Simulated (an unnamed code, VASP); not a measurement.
# MgH2 (Pbcn) in two plane-wave programs, part 2 of 2

One calculation is typed for both programs; each brings its own data sets. How far apart do they land? The cell is taken from a series of runs on this material, whose earlier steps may have relaxed, scaled, displaced or heated it; both programs get it as it stands.

VASP 6.6.1 and the unnamed code.

So far. Step 2 (VASP: single point, HSE06): The run ends at a pressure of -1.20 GPa, with forces up to 0.044 eV/Å.

In doubt: a hybrid run on one k-point, which bears on gaps, levels and energies.

### Step 3. The unnamed code: single point, HSE06

Level of this step: the unnamed code beside VASP: Kohn-Sham DFT, plane waves, HSE06 (unnamed code).

The unnamed code runs on its default PAW (the set named soft_2) files.

The same cell, functional and mesh now go to the unnamed code.

input.yaml

```yaml
crystal:
  lattice:
    - [-4.47603151, 5.39366888, 4.89464524]
    - [4.47603151, -5.39366888, 4.89464524]
    - [4.47603151, 5.39366888, -4.89464524]
  atoms:
    - { symbol: Mg, position: [0.289691667307, 0.125, 0.664691667307] }
    - { symbol: Mg, position: [0.289691667307, 0.625, 0.164691667307] }
    - { symbol: Mg, position: [0.789691667307, 0.125, 0.164691667307] }
    - { symbol: Mg, position: [0.789691667307, 0.625, 0.664691667307] }
    - { symbol: Mg, position: [0.460308332693, 0.125, 0.335308332693] }
    - { symbol: Mg, position: [0.460308332693, 0.625, 0.835308332693] }
    - { symbol: Mg, position: [0.960308332693, 0.125, 0.835308332693] }
    - { symbol: Mg, position: [0.960308332693, 0.625, 0.335308332693] }
    - { symbol: Mg, position: [0.210308332693, 0.375, 0.335308332693] }
    - { symbol: Mg, position: [0.210308332693, 0.875, 0.835308332693] }
    - { symbol: Mg, position: [0.710308332693, 0.375, 0.835308332693] }
    - { symbol: Mg, position: [0.710308332693, 0.875, 0.335308332693] }
    - { symbol: Mg, position: [0.03969166730702, 0.375, 0.664691667307] }
    - { symbol: Mg, position: [0.03969166730702, 0.875, 0.164691667307] }
    - { symbol: Mg, position: [0.539691667307, 0.375, 0.164691667307] }
    - { symbol: Mg, position: [0.539691667307, 0.875, 0.664691667307] }
    - { symbol: H, position: [0.1611535535307, 0.07980228708012, 0.8158998029585] }
    - { symbol: H, position: [0.1611535535307, 0.5798022870801, 0.3158998029585] }
    - { symbol: H, position: [0.6611535535307, 0.07980228708012, 0.3158998029585] }
    - { symbol: H, position: [0.6611535535307, 0.5798022870801, 0.8158998029585] }
    - { symbol: H, position: [0.08884644646932, 0.4047462494278, 0.9186487335494] }
    - { symbol: H, position: [0.08884644646932, 0.9047462494278, 0.4186487335494] }
    - { symbol: H, position: [0.5888464464693, 0.4047462494278, 0.4186487335494] }
    - { symbol: H, position: [0.5888464464693, 0.9047462494278, 0.9186487335494] }
    - { symbol: H, position: [0.2639024841217, 0.3452537505722, 0.6841001970415] }
    - { symbol: H, position: [0.2639024841217, 0.8452537505722, 0.1841001970415] }
    - { symbol: H, position: [0.7639024841217, 0.3452537505722, 0.1841001970415] }
    - { symbol: H, position: [0.7639024841217, 0.8452537505722, 0.6841001970415] }
    - { symbol: H, position: [0.4860975158783, 0.1701977129199, 0.5813512664506] }
    - { symbol: H, position: [0.4860975158783, 0.6701977129199, 0.08135126645056] }
    - { symbol: H, position: [0.9860975158783, 0.1701977129199, 0.08135126645056] }
    - { symbol: H, position: [0.9860975158783, 0.6701977129199, 0.5813512664506] }
    - { symbol: H, position: [0.01390248412167, 0.3298022870801, 0.4186487335494] }
    - { symbol: H, position: [0.01390248412167, 0.8298022870801, 0.9186487335494] }
    - { symbol: H, position: [0.5139024841217, 0.3298022870801, 0.9186487335494] }
    - { symbol: H, position: [0.5139024841217, 0.8298022870801, 0.4186487335494] }
    - { symbol: H, position: [0.2360975158783, 0.1547462494278, 0.3158998029585] }
    - { symbol: H, position: [0.2360975158783, 0.6547462494278, 0.8158998029585] }
    - { symbol: H, position: [0.7360975158783, 0.1547462494278, 0.8158998029585] }
    - { symbol: H, position: [0.7360975158783, 0.6547462494278, 0.3158998029585] }
    - { symbol: H, position: [0.4111535535307, 0.09525375057223, 0.08135126645056] }
    - { symbol: H, position: [0.4111535535307, 0.5952537505722, 0.5813512664506] }
    - { symbol: H, position: [0.9111535535307, 0.09525375057223, 0.5813512664506] }
    - { symbol: H, position: [0.9111535535307, 0.5952537505722, 0.08135126645056] }
    - { symbol: H, position: [0.3388464464693, 0.4201977129199, 0.1841001970415] }
    - { symbol: H, position: [0.3388464464693, 0.9201977129199, 0.6841001970415] }
    - { symbol: H, position: [0.8388464464693, 0.4201977129199, 0.6841001970415] }
    - { symbol: H, position: [0.8388464464693, 0.9201977129199, 0.1841001970415] }
basis:
  ecutwfc: 420.0
  ecutrho_ratio: 4
  xc_grid: 2
  fft_grid_basis: typed
  precision: f64
kpoints:
  mp_grid: { grid: [1, 1, 1], shift: [0.25, 0.25, 0.25] }
hamiltonian:
  xc: hse06
  pseudopotentials: { kind: paw }
scf:
  max_iter: 80
  occupations: { method: fixed }
output:
  forces: true
checkpoint:
  write: "../host.ht16.run"
  compress: false
  write_wavefunctions: true
  write_every: 100000
```

On the command line:

```sh
$ dft run input.yaml --threads 16 --pin off --max-ram 26378MiB --backend cpu --events-out ev --progress --plain --runs-dir out
```

Numbers of over 12 decimals in the logs are rounded to 6 here.

What it wrote:

```text
Warning: kpoints.mp_grid.shift: disabling space-group detection — at a shift other than 0 and half a step a hybrid functional's run that is held to the crystal's symmetry can end above its lowest state, and by default nothing tells of it, so the full k-mesh is solved, and no spatial operation symmetrises the density, except that the density of a phonon batch's undisplaced supercell is averaged over the supercell's ow [...]
exact exchange: scf.exx.singularity resolves to wigner_seitz, which cuts the screened interaction at the faces of the exchange supercell's Wigner-Seitz cell, so that each pair interacts once, at the shortest of its separations (the periodic images that this leaves out come, for a point-like exchange hole, to about 0.051 eV on a filled level). The cut falls within the interaction's reach, and what an exchange supercel [...]
Engine: dft, aarch64-unknown-linux-gnu
Pseudopotentials: kind: paw
Pseudopotential: Mg, paw, valence charge 10, recommended cutoff 420 eV (normal), Mg.paw
Pseudopotential: H, paw, valence charge 1, recommended cutoff 420 eV (normal), H.paw
Functional definition: HSE06
  parameter a = 0.25
  parameter omega = 0.11/bohr
  exchange = pbe_x - a*pbe_x_sr(omega) + a*exact_x_sr(omega)
  correlation = pbe_c
davidson cushion auto → on  (no smearing: the cushion is to keep the highest requested band from converging to the state above it; pin scf.eigensolver.cushion to override)
Crystal: 48 atoms, lattice volume = 472.671 Å³
Basis set: ecut = 420 eV, 9249 PW (Γ), exchange–correlation on 120×120×120 points (8 copies of the dense FFT grid, shifted against one another)
Bands: 144, of which v1, the nominal top of the filled ones, is band 96 counted from 1 (95 counted from 0)
Symmetry: 1 space group operations
k-points: 1
Non-local potential: Mg, projectors of the file, l = 0: 3, l = 1: 2, l = 2: 1
Non-local potential: H, projectors of the file, l = 0: 2, l = 1: 1
PAW form: soft (Blöchl's): semilocal exchange-correlation on the pseudo side does not see the compensation charge
PAW frozen core: Mg, regenerated for the run's functional, and the local potential with it (the file was generated under x = pbe(κ = 0.804, μ = 0.219515), c = pbe(β = 0.066725))
PAW one-centre angular grid: Mg, 110 points (default); XC on 96 Gauss nodes
PAW one-centre angular grid: H, 110 points (default); XC on 64 Gauss nodes
Initial density: superposition of atomic densities (neutral atoms: chi_scale 0, normalization atom), corrected by the library's trained network
Initial wavefunctions: pseudopotential atomic-orbital guess
Functional: x = pbe(κ = 0.804, μ = 0.219515), c = pbe(β = 0.066725), warm-up for x = pbe(κ = 0.804, μ = 0.219515) + 0.25 (exact − pbe) at short range (hse, ω = 0.207870 Å⁻¹), c = pbe(β = 0.066725); HSE06 as pw.x's `hse` composes it (authors' and Libxc's form: `xc: wpbeh`)
SCF iter   1: F=—  HF=-31298.009288 eV  |F-HF|=—  |Δ(HF+E_count)|=         —  Δρ=1.08e-3  dr2=4.95e-3  ethr=1.77e-3  ⟨swp⟩=10.0  Hψ=754  notcnv=0
preconditioner: auto → none  [insulator: Δε(μ)=5.245 eV  Ē_g=10.144 eV  n_scr=104 (ndim 8)  ℏωp=13.7 eV  f_vac=0.000]
SCF iter   2: F=-31298.012931 eV  HF=-31298.011969 eV  |F-HF|=9.62e-4  |Δ(HF+E_count)|=   2.68e-3  Δρ=4.67e-4  dr2=9.00e-4  ethr=2.58e-6  ⟨swp⟩=5.0  Hψ=492  notcnv=0
SCF 1 stopped early in 2 iterations: F = -31298.012931 eV  dr2 = 9.00e-4
  greatest PAW one-centre occupation: 1.000 electrons in one spin orbital (limit 2), on the Mg atom at site 8 (counted from 0), in its partial waves of l = 0
Initial density: handed on by an earlier stage of this run
Initial wavefunctions: those handed on with the density
Functional: x = pbe(κ = 0.804, μ = 0.219515) + 0.25 (exact − pbe) at short range (hse, ω = 0.207870 Å⁻¹), c = pbe(β = 0.066725); HSE06 as pw.x's `hse` composes it (authors' and Libxc's form: `xc: wpbeh`)
Exchange kernel: α = 0.2500, screened, ω = 0.2079 Å⁻¹, Wigner–Seitz truncation, v(0) = 774.5837 eV·Å³, q-mesh 1×1×1, nearest image of the exchange supercell L = 8.55 Å, pair-density grid 30×30×30, without the augmentation charges, whose exchange is taken in its separable form (sized by the pseudopotential files, 50×48×50 at the most)
Frozen-core exchange: fock
SCF iter   1: F=—  HF=-31305.200457 eV  |F-HF|=—  |Δ(HF+E_count)|=         —  Δρ=3.67e-3  dr2=2.41e-2  ethr=4.69e-6  ⟨swp⟩=8.0  Hψ=677  notcnv=0
preconditioner: auto → none  [insulator: Δε(μ)=6.395 eV  Ē_g=11.593 eV  n_scr=104 (ndim 8)  ℏωp=13.7 eV  f_vac=0.000]
SCF iter   2: F=—  HF=-31305.180248 eV  |F-HF|=—  |Δ(HF+E_count)|=   2.02e-2  Δρ=1.23e-3  dr2=5.05e-3  ethr=4.69e-6  ⟨swp⟩=3.0  Hψ=389  notcnv=0
iter 3 solved again at ethr=5.83e-8 eV; its pass at ethr=1.49e-6 eV (dr2=1.12e-4 eV) is discarded
SCF iter   3: F=—  HF=-31305.179328 eV  |F-HF|=—  |Δ(HF+E_count)|=   9.20e-4  Δρ=2.34e-4  dr2=2.79e-3  ethr=5.83e-8  ⟨swp⟩=3.0  Hψ=702  notcnv=0
SCF iter   4: F=—  HF=-31305.208104 eV  |F-HF|=—  |Δ(HF+E_count)|=   2.88e-2  Δρ=3.75e-4  dr2=4.50e-4  ethr=5.81e-8  ⟨swp⟩=5.0  Hψ=601  notcnv=0
SCF iter   5: F=—  HF=-31305.207876 eV  |F-HF|=—  |Δ(HF+E_count)|=   2.28e-4  Δρ=2.76e-5  dr2=3.93e-5  ethr=5.81e-8  ⟨swp⟩=3.0  Hψ=461  notcnv=0
SCF iter   6: F=—  HF=-31305.208126 eV  |F-HF|=—  |Δ(HF+E_count)|=   2.49e-4  Δρ=5.58e-5  dr2=1.41e-5  ethr=2.57e-9  ⟨swp⟩=5.0  Hψ=543  notcnv=0
SCF iter   7: F=-31305.208123 eV  HF=-31305.208121 eV  |F-HF|=2.41e-6  |Δ(HF+E_count)|=   5.15e-6  Δρ=1.97e-6  dr2=1.03e-6  ethr=2.57e-9  ⟨swp⟩=3.0  Hψ=397  notcnv=0
SCF 2 stopped early in 7 iterations: F = -31305.208123 eV  dr2 = 1.03e-6
  Residual-converged pass: ⟨swp⟩=3.0  Hψ=349  notcnv=0  max |occ|·‖R‖ = 5.0e-6 eV (tolerance 6.7e-6 eV)  dr2=1.03e-6  dr2_onsite=9.34e-10  max |Δocc| = 0.0e0
  greatest PAW one-centre occupation: 1.000 electrons in one spin orbital (limit 2), on the Mg atom at site 0 (counted from 0), in its partial waves of l = 0
hybrid outer 1: dexx = +2.717e-2 eV, tail = 3.35e-4 eV
Exchange kernel: α = 0.2500, screened, ω = 0.2079 Å⁻¹, Wigner–Seitz truncation, v(0) = 774.5837 eV·Å³, q-mesh 1×1×1, nearest image of the exchange supercell L = 8.55 Å, pair-density grid 30×30×30, without the augmentation charges, whose exchange is taken in its separable form (sized by the pseudopotential files, 50×48×50 at the most)
Frozen-core exchange: fock
SCF iter   1: F=—  HF=-31305.207016 eV  |F-HF|=—  |Δ(HF+E_count)|=         —  Δρ=3.75e-5  dr2=4.21e-6  ethr=8.73e-7  ⟨swp⟩=3.0  Hψ=321  notcnv=0
preconditioner: auto → none  [insulator: Δε(μ)=6.425 eV  Ē_g=11.608 eV  n_scr=104 (ndim 8)  ℏωp=13.7 eV  f_vac=0.000]
SCF iter   2: F=—  HF=-31305.207013 eV  |F-HF|=—  |Δ(HF+E_count)|=   2.98e-6  Δρ=7.87e-6  dr2=3.18e-7  ethr=2.02e-9  ⟨swp⟩=4.0  Hψ=469  notcnv=0
SCF iter   3: F=-31305.207014 eV  HF=-31305.207014 eV  |F-HF|=4.19e-8  |Δ(HF+E_count)|=   1.15e-6  Δρ=3.24e-6  dr2=2.11e-8  ethr=6.12e-11  ⟨swp⟩=5.0  Hψ=521  notcnv=0  defer=4
SCF 3 converged in 3 iterations: F = -31305.207014 eV  dr2 = 2.11e-8
  Residual-converged pass: ⟨swp⟩=2.0  Hψ=221  notcnv=0  max |occ|·‖R‖ = 1.3e-6 eV (tolerance 2.2e-6 eV)  dr2=2.11e-8  dr2_onsite=2.88e-8  max |Δocc| = 0.0e0
  greatest PAW one-centre occupation: 1.000 electrons in one spin orbital (limit 2), on the Mg atom at site 7 (counted from 0), in its partial waves of l = 0
hybrid outer 2: dexx = +1.116e-6 eV, tail = 1.58e-7 eV, Δε = 1.88e-3 eV (about 1.08e-4 eV left of the loop's levels), ΔF = 4.58e-4 eV/Å (tail 2.46e-4)
hybrid SCF converged: 2 outer / 10 inner (+2 warm-up), last move |dexx| = 1.12e-6 eV, tail = 1.58e-7 eV
Stability not checked: this state was not tested for a lower state beside it, because the functional holds exact exchange (a hybrid, or Hartree-Fock), whose exchange loop this test does not read (fock_operator; see scf.lower_state_search)
Free energy (F): -31305.207014 eV
Frozen-core exchange: fock
Harris-Foulkes:  -31305.207014 eV  (|F-HF|=4.19e-8)
Internal energy: -31305.207014 eV  (E = F + TS)
E sigma→0 (E₀):  -31305.207014 eV
Fermi energy:    1.062919 eV
--- Per-component energies (eV) ---
  E_band       = -6551.834296
  E_kinetic    = 1665.677557
  E_local      = -27255.742033  (includes V_loc(G=0)·N_el)
  E_nonlocal   = 1557.175971
  E_hartree    = 9763.318818
  E_xc         = -623.335516
  E_vxc        = -795.622780  (∫ρ·V_xc dr)
  E_exx        = -880.981368  (= α·E_x^exact, valence–valence)
  E_paw        = -3952.113631  (= ΣΔE_a)
  E_vpaw       = 512.019703  (= ΣTr[D̂ρ^β])
  E_aug_tail   = -0.040741  (compensation charges beyond the density's cutoff)
  E_ewald      = -11578.607973
  E_core_change = -0.558098  (= ΣΔE_core)
  E_smearing   = -0.000000  (= −TS)
  E_closure    = -0.000000  (closes the sum)
  Σ components = -31305.207014   (vs F -31305.207014, Δ=-3.64e-12)
--- Forces (eV/Å), atoms counted from 1 ---
  atom   1  Mg    -0.00000187     0.00688960     0.00001921
  atom   2  Mg    -0.00000105     0.00689210     0.00002094
  atom   3  Mg     0.00000206     0.00689562     0.00002124
  atom   4  Mg    -0.00000086     0.00689188     0.00002048
  atom   5  Mg    -0.00000584    -0.00689240     0.00001930
  atom   6  Mg     0.00000445    -0.00689086     0.00001940
  atom   7  Mg     0.00000093    -0.00689102     0.00002121
  atom   8  Mg    -0.00000099    -0.00689058     0.00002105
  atom   9  Mg     0.00000105    -0.00689559    -0.00002022
  atom  10  Mg     0.00000107    -0.00689047    -0.00002399
  atom  11  Mg     0.00000091    -0.00689084    -0.00002089
  atom  12  Mg    -0.00000085    -0.00689091    -0.00001606
  atom  13  Mg    -0.00000246     0.00688799    -0.00001825
  atom  14  Mg     0.00000186     0.00689408    -0.00002103
  atom  15  Mg     0.00000276     0.00689533    -0.00002037
  atom  16  Mg    -0.00000144     0.00688919    -0.00002244
  atom  17  H     -0.02495485    -0.03554586    -0.00532259
  atom  18  H     -0.02495903    -0.03553533    -0.00532882
  atom  19  H     -0.02495355    -0.03554356    -0.00531981
  atom  20  H     -0.02495726    -0.03554168    -0.00532048
  atom  21  H     -0.02495414     0.03554502     0.00532856
  atom  22  H     -0.02495549     0.03554384     0.00532913
  atom  23  H     -0.02495270     0.03554547     0.00533126
  atom  24  H     -0.02496101     0.03554526     0.00532739
[...]
atom  41  H      0.02495781    -0.03554653    -0.00532689
  atom  42  H      0.02495931    -0.03554250    -0.00532198
  atom  43  H      0.02495926    -0.03554131    -0.00533011
  atom  44  H      0.02495482    -0.03554430    -0.00533225
  atom  45  H      0.02495899     0.03554930     0.00532713
  atom  46  H      0.02495662     0.03554769     0.00532328
  atom  47  H      0.02495615     0.03554249     0.00531537
  atom  48  H      0.02494899     0.03555414     0.00532724
  max |Σ_I F_I| component: 4.12e-5 eV/Å
--- Band table (eV) ---
  k-point 0: bands = [... 92 lower, 1.0629, 1.0629, 1.0629, 1.0629, 7.4878, 7.4878, 7.4878, 7.4878, ... 30 higher]
  guard bands above this table: 14 of the run's 144 bands. The solve was not asked for them (output.publish_guard_bands: true or output.eigenvalues: true publishes all)
```

Wall time 15 s (16 threads of Arm Neoverse N1, shared host); peak memory 1 GiB.

### Step 4. Comparison

Known differences besides the potentials themselves: exact exchange at q = 0 is treated differently, which shows on coarse meshes; VASP keeps PBE cores, the unnamed code makes them for the functional; fixed occupations in the unnamed code, narrow Gaussian smearing in VASP; the data sets hold 192 valence electrons in the unnamed code (on its default PAW (the set named soft_2) files) and 64 in VASP; the cutoff is 420 eV in the unnamed code and 400 eV in VASP (PREC = Accurate, projectors in real space); VASP takes a coarser grid for exact exchange (PRECFOCK = Fast); VASP's log warns that its k mesh lacks the lattice's symmetry, so the two programs may sample other points. Total energies have different zeros and are not compared.

The two programs side by side:

```
              quantity  unnamed  VASP  difference
gap on the k mesh (eV)   6.425  6.392      +0.033
```

Forces on 10 of the 48 atoms, those with the largest forces and the largest differences (eV/Å; atoms numbered as in POSCAR):

```
atom        unnamed x, y, z           VASP x, y, z
 Mg1    0.000, 0.007, 0.000    0.000, 0.015, 0.000
Mg11   0.000, -0.007, 0.000   0.000, -0.015, 0.000
Mg13    0.000, 0.007, 0.000    0.000, 0.015, 0.000
 H22   -0.025, 0.036, 0.005   -0.024, 0.036, 0.007
 H23   -0.025, 0.036, 0.005   -0.024, 0.036, 0.007
 H24   -0.025, 0.036, 0.005   -0.024, 0.036, 0.007
 H41  0.025, -0.036, -0.005  0.024, -0.036, -0.007
 H42  0.025, -0.036, -0.005  0.024, -0.036, -0.007
 H43  0.025, -0.036, -0.005  0.024, -0.036, -0.007
 H44  0.025, -0.036, -0.005  0.024, -0.036, -0.007
```

The forces differ by 2.8 meV/Å r.m.s., which is 13.2 % of the r.m.s. force of 0.021 eV/Å (both taken over all components). A gap on the mesh is an upper bound, since the band edges may lie between its points.

### Step 5. Summary of results

| Property | Result |
| --- | --- |
| difference in gap on the k mesh (single point, HSE06) | 0.033 eV |

What this shows: The difference in gap on the k mesh is 0.033 eV (single point, HSE06), within the 0.08 eV picked in this series as the mark of a large difference. The data sets hold unlike numbers of valence electrons (192 in the unnamed code and 64 in VASP), so part of the differences may come from the potentials. How closely two codes agree says nothing of how well the functional describes the real material.

[Lines on the potential files, build, host, timing and source positions are cut from VASP's logs without a mark.]

[Logs are printed without paths, hosts, clocks, repeated set-up lines and the standing remarks that a program may print on its own settings, such as how far it seeks lower states.]

[Hosts, paths, dates, database ids (printed as entryN), source tags and the programs' standing remarks are cut or masked in the printed files.]

[VASP runs that did not converge can be left out without a line of their own.]
